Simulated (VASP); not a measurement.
**IrO2: how numerical settings change the zone-centre modes**

How far do the zone-centre frequencies of IrO2 depend on the numerical settings? The starting structure is a measured crystal structure from the Crystallography Open Database.

Method: Kohn-Sham DFT with plane waves and PAW; LDA, in VASP 6.6.1.

The database entry behind the starting cell is an old determination (1926), so it need not match the best structure at ambient conditions.

### 1. Set-up

Symmetry: P4_2/mnm, No. 136, tetragonal system. Conventional cell: a = 4.499 Å, b = 4.499 Å, c = 3.146 Å, α = 90.00°, β = 90.00°, γ = 90.00°. Ir has 6 O at 1.98 Å nearest. Nearest to O lie 3 Ir at 1.98 Å. Farther neighbours and most contacts between anions are not listed.

Coordinates:

```cif
data_structure
_symmetry_space_group_name_H-M 'P 1'
_symmetry_Int_Tables_number 1
_cell_length_a 4.4990
_cell_length_b 4.4990
_cell_length_c 3.1460
_cell_angle_alpha 90.000
_cell_angle_beta 90.000
_cell_angle_gamma 90.000
_cell_volume 63.68
loop_
_atom_site_label
_atom_site_type_symbol
_atom_site_fract_x
_atom_site_fract_y
_atom_site_fract_z
_atom_site_occupancy
Ir1 Ir 0.50000 0.50000 0.50000 1
Ir2 Ir 0.00000 0.00000 0.00000 1
O3 O 0.81100 0.18900 0.50000 1
O4 O 0.68900 0.68900 0.00000 1
O5 O 0.18900 0.81100 0.50000 1
O6 O 0.31100 0.31100 0.00000 1
```

### 2. Reference modes

The cell comes from a relaxation at this level, not shown (62.37 Å³).

INCAR

```
SYSTEM = IrO2
PREC = Accurate
ENCUT = 520
EDIFF = 1E-08
NELM = 100
ISMEAR = 1
SIGMA = 0.15
LREAL = .FALSE.
ALGO = Normal
GGA = CA
NBANDS = 27
LASPH = .TRUE.
LORBIT = 11
LWAVE = .FALSE.
LCHARG = .FALSE.
KPAR = 8
IBRION = 6
NFREE = 2
POTIM = 0.015
NSW = 1
ISIF = 2
```

POSCAR

```
IrO2
1.0
    4.4508116342      0.0000000000      0.0000000000
    0.0000000000      4.4508116342      0.0000000000
    0.0000000000      0.0000000000      3.1486963037
Ir O
2 4
Direct
    0.5000000000      0.5000000000      0.5000000000
    0.0000000000      0.0000000000      0.0000000000
    0.8090400112      0.1909599888      0.5000000000
    0.6909599888      0.6909599888      0.0000000000
    0.1909599888      0.8090400112      0.5000000000
    0.3090400112      0.3090400112      0.0000000000
```

KPOINTS

```
Automatic mesh
0
Gamma
8 8 12
0 0 0
```

The projector-augmented-wave data sets are Ir and O (LDA family, release 64).

Launch:

```bash
> mpirun -np 8 vasp_std
```

What it wrote:

```text
[banner, memory and clock lines left out]
running    8 mpi-ranks, on    1 nodes
 distrk:  each k-point on    1 cores,    8 groups
 distr:  one band on    1 cores,    1 groups

 POSCAR found type information on POSCAR IrO
 POSCAR found :  2 types and       6 ions
|                                                                             |
|           W    W    AA    RRRRR   N    N  II  N    N   GGGG   !!!           |
|           W    W   A  A   R    R  NN   N  II  NN   N  G    G  !!!           |
|           W    W  A    A  R    R  N N  N  II  N N  N  G       !!!           |
|           W WW W  AAAAAA  RRRRR   N  N N  II  N  N N  G  GGG   !            |
|           WW  WW  A    A  R   R   N   NN  II  N   NN  G    G                |
|           W    W  A    A  R    R  N    N  II  N    N   GGGG   !!!           |
|                                                                             |
|     For optimal performance we recommend to set                             |
|       NCORE = 2 up to number-of-cores-per-socket                            |
|     NCORE specifies how many cores store one orbital (NPAR=cpu/NCORE).      |
|     This setting can greatly improve the performance of VASP for DFT.       |
|     The default, NCORE=1 might be grossly inefficient on modern             |
|     multi-core architectures or massively parallel machines. Do your        |
|     Unfortunately you need to use the default for GW and RPA                |
|     calculations (for HF NCORE is supported but not extensively tested      |
|     yet).                                                                   |
|                                                                             |

 LDA part: xc-table for (Slater(with rela. corr.)+CA(PZ))
 , standard interpolation
 POSCAR, INCAR and KPOINTS ok, starting setup
 FFT: planning ... GRIDC
 FFT: planning ... GRID_SOFT
 FFT: planning ... GRID
 WAVECAR not read
 entering main loop
       N       E                     dE             d eps       ncg     rms          rms(c)
DAV:   1     0.469270340827E+03    0.46927E+03   -0.21256E+04  5670   0.156E+03
DAV:   2    -0.244128109560E+01   -0.47171E+03   -0.45558E+03  5762   0.452E+02
DAV:   3    -0.545145328568E+02   -0.52073E+02   -0.50120E+02  7682   0.154E+02
DAV:   4    -0.565266572882E+02   -0.20121E+01   -0.19931E+01  6717   0.296E+01
DAV:   5    -0.565755141411E+02   -0.48857E-01   -0.48827E-01  7454   0.482E+00    0.515E+01
DAV:   6    -0.496072508465E+02    0.69683E+01   -0.35040E+01  8455   0.587E+01    0.220E+01
DAV:   7    -0.489771252073E+02    0.63013E+00   -0.46964E+00  8518   0.280E+01    0.154E+01
DAV:   8    -0.488189201618E+02    0.15821E+00   -0.49965E-01  8804   0.881E+00    0.654E-01
DAV:   9    -0.488151589665E+02    0.37612E-02   -0.34796E-02  6053   0.132E+00    0.359E-01
DAV:  10    -0.488136565156E+02    0.15025E-02   -0.72786E-03  7606   0.939E-01    0.244E-01
DAV:  11    -0.488135485493E+02    0.10797E-03   -0.76402E-04  8202   0.234E-01    0.726E-02
DAV:  12    -0.488135404813E+02    0.80680E-05   -0.45948E-05  6423   0.526E-02    0.681E-03
DAV:  13    -0.488135402589E+02    0.22242E-06   -0.51992E-06  8693   0.222E-02    0.513E-03
DAV:  14    -0.488135401520E+02    0.10689E-06   -0.46492E-07  8667   0.799E-03    0.775E-04
DAV:  15    -0.488135401478E+02    0.42282E-08   -0.24491E-08  4178   0.122E-03
   1 F= -.48813540E+02 E0= -.48814387E+02  d E =0.254071E-02
[... from here on, the cycles between the ionic steps are left out ...]
   2 F= -.48808966E+02 E0= -.48809809E+02  d E =0.253086E-02
   3 F= -.48808966E+02 E0= -.48809809E+02  d E =0.253084E-02
   4 F= -.48808537E+02 E0= -.48809372E+02  d E =0.250655E-02
   5 F= -.48808537E+02 E0= -.48809372E+02  d E =0.250653E-02
   6 F= -.48811273E+02 E0= -.48812101E+02  d E =0.248527E-02
   7 F= -.48811251E+02 E0= -.48812111E+02  d E =0.257768E-02
   8 F= -.48810777E+02 E0= -.48811613E+02  d E =0.250585E-02
 Finite differences progress:
  Degree of freedom:   4/  4
  Displacement:        1/  2
  Total:               7/  8
 bond charge predicted
       N       E                     dE             d eps       ncg     rms          rms(c)
DAV:   1    -0.488052546824E+02    0.55225E-02   -0.36066E+00 11988   0.128E+01    0.422E-01
DAV:   2    -0.488110239158E+02   -0.57692E-02   -0.63028E-02 15243   0.206E+00    0.296E-01
DAV:   3    -0.488108213866E+02    0.20253E-03   -0.11266E-03 15077   0.247E-01    0.145E-01
DAV:   4    -0.488107789228E+02    0.42464E-04   -0.28611E-04 15618   0.145E-01    0.243E-02
DAV:   5    -0.488107797605E+02   -0.83766E-06   -0.66089E-05 14852   0.667E-02    0.157E-02
DAV:   6    -0.488107786405E+02    0.11200E-05   -0.13507E-05 18269   0.313E-02    0.113E-02
DAV:   7    -0.488107772343E+02    0.14062E-05   -0.43817E-06 17283   0.189E-02    0.249E-03
DAV:   8    -0.488107772154E+02    0.18896E-07   -0.76787E-07 14538   0.683E-03    0.772E-04
DAV:   9    -0.488107772163E+02   -0.90313E-09   -0.33251E-08 11790   0.139E-03
   9 F= -.48810777E+02 E0= -.48811613E+02  d E =0.250586E-02
 Finite differences progress:
  Degree of freedom:   4/  4
  Displacement:        2/  2
  Total:               8/  8
```

Elapsed: 7.6 min, on 8 MPI ranks of AMD EPYC 7R43, shared host; peak memory 4.5 GiB.

Lines that name or quote the potential files are left out of all logs, and their timing lines are given in words.

Parts of OUTCAR (step 2):

```text
ion  position               nearest neighbor table
   1  0.500  0.500  0.500-   3 1.95   5 1.95   4 1.98   6 1.98   4 1.98   6 1.98
   2  0.000  0.000  0.000-   4 1.95   6 1.95   5 1.98   3 1.98   3 1.98   5 1.98
   3  0.809  0.191  0.500-   1 1.95   2 1.98   2 1.98
   4  0.691  0.691  0.000-   2 1.95   1 1.98   1 1.98
   5  0.191  0.809  0.500-   1 1.95   2 1.98   2 1.98
   6  0.309  0.309  0.000-   2 1.95   1 1.98   1 1.98

  LATTYP: Found a simple tetragonal cell.
 ALAT       =     4.4508116342
 C/A-ratio  =     0.7074431727

 Subroutine GETGRP returns: Found 16 space group operations
 (whereof  8 operations were pure point group operations)

The static configuration has the point symmetry D_2h.
 The point group associated with its full space group is D_4h.

 Found    105 irreducible k-points:

   k-points           NKPTS =    105   k-points in BZ     NKDIM =    105   number of bands    NBANDS=     27

   dimension x,y,z NGX =    36 NGY =   36 NGZ =   24
   dimension x,y,z NGXF=    72 NGYF=   72 NGZF=   48

   ENCUT  =  520.0 eV  38.22 Ry    6.18 a.u.   8.28  8.28  5.85*2*pi/ulx,y,z

   NELECT =      42.0000    total number of electrons

 k-points in reciprocal lattice and weights: Automatic mesh
   0.00000000  0.00000000  0.00000000       0.001
   0.12500000  0.00000000  0.00000000       0.005
   0.25000000  0.00000000  0.00000000       0.005
   0.37500000  0.00000000  0.00000000       0.005
   0.50000000  0.00000000  0.00000000       0.003
   0.12500000  0.12500000  0.00000000       0.005
   0.25000000  0.12500000  0.00000000       0.010
   0.37500000  0.12500000  0.00000000       0.010
   0.50000000  0.12500000  0.00000000       0.005
[...]
0.50000000  0.37500000  0.50000000       0.005
   0.50000000  0.50000000  0.50000000       0.001

 average (electrostatic) potential at core
       1 -53.4459       2 -53.4464       3 -71.3813       4 -71.3805       5 -71.3807
       6 -71.3805

 E-fermi :   6.3892

 k-point     1 :       0.0000    0.0000    0.0000
  band No.  band energies     occupation
    ...
     17       3.8227      2.00000
     18       3.8285      2.00000
     19       3.9356      2.00000
     20       3.9961      2.00000
     21       4.1290      2.00000
     22       7.2217     -0.00000
     23       7.6994     -0.00000
     24      10.6182      0.00000
     25      10.6334      0.00000
     26      10.7071      0.00000
    ...

 k-point     2 :       0.1250    0.0000    0.0000
  band No.  band energies     occupation
    ...
     17       3.9078      2.00000
     18       3.9872      2.00000
     19       4.1420      2.00000
     20       4.2904      2.00000
     21       4.3668      2.00000
     22       7.4726     -0.00000
     23       7.5894     -0.00000
     24      10.5291      0.00000
     25      10.5564      0.00000
     26      10.9735      0.00000
    ...

 k-point     3 :       0.2500    0.0000    0.0000
  band No.  band energies     occupation
    ...
     17       4.2376      2.00000
     18       4.3603      2.00000
     19       4.6161      2.00000
     20       4.6702      2.00000
     21       4.8451      2.00000
     22       7.1753     -0.00000
     23       8.2325     -0.00000
     24      10.2853      0.00000
     25      10.3605      0.00000
     26      11.5979      0.00000
    ...

  Total        0.0011175      0.0011175      0.0109780     -0.0039607      0.1846521     -0.1846547
  in kB        0.0287050      0.0287050      0.2819835     -0.1017345      4.7430265     -4.7430949
  external PRESSURE =       0.1131311 kB  Pullay stress =       0.0000000 kB

  energy-cutoff  :      520.00
  volume of cell :       62.37
      direct lattice vectors                 reciprocal lattice vectors
     4.450811634  0.000000000  0.000000000     0.224678122  0.000000000  0.000000000
     0.000000000  4.450811634  0.000000000     0.000000000  0.224678122  0.000000000
     0.000000000  0.000000000  3.148696304     0.000000000  0.000000000  0.317591760

 POSITION                                       TOTAL-FORCE (eV/Angst)
 -----------------------------------------------------------------------------------
      2.22541      2.22541      1.57435         0.000215     -0.000215     -0.099806
      0.00000      0.00000      0.00000         0.004494     -0.004494     -0.292578
      3.60088      0.84993      1.55935        -0.004714      0.004714      0.368464
      3.07533      3.07533      0.00000        -0.000280     -0.000135     -0.017115
      0.84993      3.60088      1.57435         0.000150     -0.000150      0.058150
      1.37548      1.37548      0.00000         0.000135      0.000280     -0.017115
 -----------------------------------------------------------------------------------
    total drift:                               -0.000042      0.000042     -0.000081

  FREE ENERGIE OF THE ION-ELECTRON SYSTEM (eV)
  ---------------------------------------------------
  free  energy   TOTEN  =       -48.8107772163 eV

  energy  without entropy=      -48.8132830795  energy(sigma->0) =      -48.81161250

 Eigenvectors and eigenvalues of the dynamical matrix
 ----------------------------------------------------

   1 f  =   23.406142 THz   147.065126 2PiTHz  780.744847 cm-1    96.799980 meV
             X         Y         Z           dx          dy          dz
      2.225406  2.225406  1.574348     0.148253   -0.066066   -0.000000
      0.000000  0.000000  0.000000     0.175850   -0.115365   -0.000000
      3.600885  0.849927  1.574348    -0.456144    0.470320    0.000000
      3.075333  3.075333  0.000000    -0.105619   -0.155848    0.000000
      0.849927  3.600885  1.574348    -0.456144    0.470320    0.000000
      1.375479  1.375479  0.000000    -0.105619   -0.155848    0.000000

   2 f  =   23.406142 THz   147.065126 2PiTHz  780.744847 cm-1    96.799980 meV
             X         Y         Z           dx          dy          dz
      2.225406  2.225406  1.574348    -0.115365   -0.175850    0.000000
      0.000000  0.000000  0.000000    -0.066066   -0.148253    0.000000
      3.600885  0.849927  1.574348    -0.155848    0.105619    0.000000
      3.075333  3.075333  0.000000     0.470320    0.456144   -0.000000
      0.849927  3.600885  1.574348    -0.155848    0.105619   -0.000000
      1.375479  1.375479  0.000000     0.470320    0.456144   -0.000000

   3 f  =   23.278919 THz   146.265762 2PiTHz  776.501157 cm-1    96.273830 meV
             X         Y         Z           dx          dy          dz
      2.225406  2.225406  1.574348     0.000000    0.000000   -0.000000
      0.000000  0.000000  0.000000     0.000000    0.000000   -0.000000
      3.600885  0.849927  1.574348    -0.353553    0.353553    0.000000
      3.075333  3.075333  0.000000     0.353553    0.353553    0.000000
      0.849927  3.600885  1.574348     0.353553   -0.353553   -0.000000
      1.375479  1.375479  0.000000    -0.353553   -0.353553    0.000000

   4 f  =   23.033098 THz   144.721224 2PiTHz  768.301457 cm-1    95.257197 meV
             X         Y         Z           dx          dy          dz
      2.225406  2.225406  1.574348    -0.000000   -0.000000    0.000000
      0.000000  0.000000  0.000000    -0.000000   -0.000000    0.000000
      3.600885  0.849927  1.574348    -0.353553    0.353553   -0.000000
      3.075333  3.075333  0.000000    -0.353553   -0.353553   -0.000000
      0.849927  3.600885  1.574348     0.353553   -0.353553    0.000000
      1.375479  1.375479  0.000000     0.353553    0.353553   -0.000000

   5 f  =   21.998619 THz   138.221400 2PiTHz  733.794948 cm-1    90.978937 meV
             X         Y         Z           dx          dy          dz
      2.225406  2.225406  1.574348    -0.000000   -0.000000   -0.127358
      0.000000  0.000000  0.000000    -0.000000   -0.000000    0.127358
      3.600885  0.849927  1.574348     0.000000   -0.000000   -0.491823
      3.075333  3.075333  0.000000    -0.000000   -0.000000    0.491823
      0.849927  3.600885  1.574348    -0.000000    0.000000   -0.491823
      1.375479  1.375479  0.000000     0.000000    0.000000    0.491823

   6 f  =   21.589389 THz   135.650129 2PiTHz  720.144488 cm-1    89.286497 meV
             X         Y         Z           dx          dy          dz
      2.225406  2.225406  1.574348     0.000000    0.000000    0.267156
      0.000000  0.000000  0.000000     0.000000    0.000000    0.267156
      3.600885  0.849927  1.574348     0.000000   -0.000000   -0.462941
      3.075333  3.075333  0.000000     0.000000    0.000000   -0.462941
      0.849927  3.600885  1.574348    -0.000000    0.000000   -0.462941
      1.375479  1.375479  0.000000    -0.000000   -0.000000   -0.462941

   7 f  =   17.776495 THz   111.693013 2PiTHz  592.960052 cm-1    73.517644 meV
             X         Y         Z           dx          dy          dz
      2.225406  2.225406  1.574348    -0.000000    0.000000   -0.000000
      0.000000  0.000000  0.000000    -0.000000   -0.000000    0.000000
      3.600885  0.849927  1.574348    -0.000000   -0.000000    0.002605
      3.075333  3.075333  0.000000     0.000000   -0.000000    0.707102
      0.849927  3.600885  1.574348     0.000000    0.000000   -0.002605
      1.375479  1.375479  0.000000     0.000000   -0.000000   -0.707102

   8 f  =   17.776495 THz   111.693013 2PiTHz  592.960052 cm-1    73.517644 meV
             X         Y         Z           dx          dy          dz
      2.225406  2.225406  1.574348     0.000000   -0.000000   -0.000000
      0.000000  0.000000  0.000000     0.000000   -0.000000   -0.000000
      3.600885  0.849927  1.574348     0.000000   -0.000000    0.707102
      3.075333  3.075333  0.000000    -0.000000   -0.000000   -0.002605
      0.849927  3.600885  1.574348    -0.000000    0.000000   -0.707102
      1.375479  1.375479  0.000000    -0.000000    0.000000    0.002605

   9 f  =   11.239268 THz    70.618403 2PiTHz  374.901622 cm-1    46.481856 meV
             X         Y         Z           dx          dy          dz
      2.225406  2.225406  1.574348    -0.192154    0.126237   -0.000000
      0.000000  0.000000  0.000000    -0.188386   -0.120423   -0.000000
      3.600885  0.849927  1.574348     0.324359    0.335010   -0.000000
      3.075333  3.075333  0.000000     0.334748   -0.345078   -0.000000
      0.849927  3.600885  1.574348     0.324359    0.335010   -0.000000
      1.375479  1.375479  0.000000     0.334748   -0.345078    0.000000

  10 f  =   11.239268 THz    70.618403 2PiTHz  374.901622 cm-1    46.481856 meV
             X         Y         Z           dx          dy          dz
      2.225406  2.225406  1.574348    -0.120423    0.188386   -0.000000
      0.000000  0.000000  0.000000     0.126237    0.192154    0.000000
      3.600885  0.849927  1.574348    -0.345078   -0.334748    0.000000
      3.075333  3.075333  0.000000     0.335010   -0.324359   -0.000000
      0.849927  3.600885  1.574348    -0.345078   -0.334748    0.000000
      1.375479  1.375479  0.000000     0.335010   -0.324359   -0.000000

  11 f  =   11.165512 THz    70.154978 2PiTHz  372.441375 cm-1    46.176824 meV
             X         Y         Z           dx          dy          dz
      2.225406  2.225406  1.574348     0.000000   -0.000000   -0.000000
      0.000000  0.000000  0.000000     0.000000    0.000000   -0.000000
      3.600885  0.849927  1.574348    -0.353553   -0.353553   -0.000000
      3.075333  3.075333  0.000000    -0.353553    0.353553   -0.000000
      0.849927  3.600885  1.574348     0.353553    0.353553   -0.000000
      1.375479  1.375479  0.000000     0.353553   -0.353553    0.000000

  12 f  =    7.301016 THz    45.873639 2PiTHz  243.535692 cm-1    30.194564 meV
             X         Y         Z           dx          dy          dz
      2.225406  2.225406  1.574348     0.505977    0.514956   -0.000000
      0.000000  0.000000  0.000000    -0.468505   -0.478189    0.000000
      3.600885  0.849927  1.574348    -0.084803   -0.085199    0.000000
      3.075333  3.075333  0.000000     0.020063    0.021676    0.000000
      0.849927  3.600885  1.574348    -0.084803   -0.085199    0.000000
      1.375479  1.375479  0.000000     0.020063    0.021676   -0.000000

  13 f  =    7.301016 THz    45.873639 2PiTHz  243.535692 cm-1    30.194564 meV
             X         Y         Z           dx          dy          dz
      2.225406  2.225406  1.574348    -0.478189    0.468505    0.000000
      0.000000  0.000000  0.000000     0.514956   -0.505977   -0.000000
      3.600885  0.849927  1.574348     0.021676   -0.020063    0.000000
      3.075333  3.075333  0.000000    -0.085199    0.084803    0.000000
      0.849927  3.600885  1.574348     0.021676   -0.020063   -0.000000
      1.375479  1.375479  0.000000    -0.085199    0.084803    0.000000
    [... 42 further lines ...]
      3.075333  3.075333  0.000000     0.074536    0.173552   -0.000000
      0.849927  3.600885  1.574348     0.074664    0.173607   -0.000000
      1.375479  1.375479  0.000000     0.074536    0.173552   -0.000000

 ELASTIC MODULI CONTR FROM IONIC RELAXATION (kBar)
 Direction    XX          YY          ZZ          XY          YZ          ZX
 --------------------------------------------------------------------------------
 XX        -211.3271    -88.2258    396.3477      0.0000      0.0000     -0.0000
 YY         -88.2258   -211.3271    396.3477      0.0000     -0.0000      0.0000
 ZZ         396.3477    396.3477  -1048.8399     -0.0000      0.0000      0.0000
 XY           0.0000      0.0000     -0.0000    -56.2770      0.0000     -0.0000
 YZ           0.0000     -0.0000      0.0000      0.0000   -752.5550     -0.0000
 ZX          -0.0000      0.0000      0.0000     -0.0000     -0.0000   -752.5765
 --------------------------------------------------------------------------------

 total charge
# of ion       s       p       d       tot
------------------------------------------
    1        0.647   0.878   6.938   8.464
    2        0.647   0.878   6.938   8.464
    3        1.541   3.457   0.000   4.998
    4        1.541   3.457   0.000   4.998
    5        1.541   3.457   0.000   4.998
    6        1.541   3.457   0.000   4.998
--------------------------------------------------
tot          7.459  15.584  13.877  36.920

[... 3 further parts left out ...]
```

This run has no spin polarisation, although Ir can carry a moment. The last energy, forces, stress and levels in OUTCAR belong to the last displaced cell, not to the cell of POSCAR.

Reference: the zone-centre modes are at the top Eu (3) 780.7, A1g 776.5, B2g 768.3, B1u (2) 733.8 cm⁻¹, at the bottom A2g 372.4, Eu (1) 243.5, B1u (1) 188.5, B1g 175.0 cm⁻¹, with 3 more of the listed ones between.

(Continued in part 2 of 2.)

[Lines on the potential files, build, host, timing and source positions are cut from VASP's logs without a mark.]

[Logs are printed without paths, hosts, clocks, repeated set-up lines and the standing remarks that a program may print on its own settings, such as how far it seeks lower states.]

[Hosts, paths, dates, database ids (printed as entryN), source tags and the programs' standing remarks are cut or masked in the printed files.]
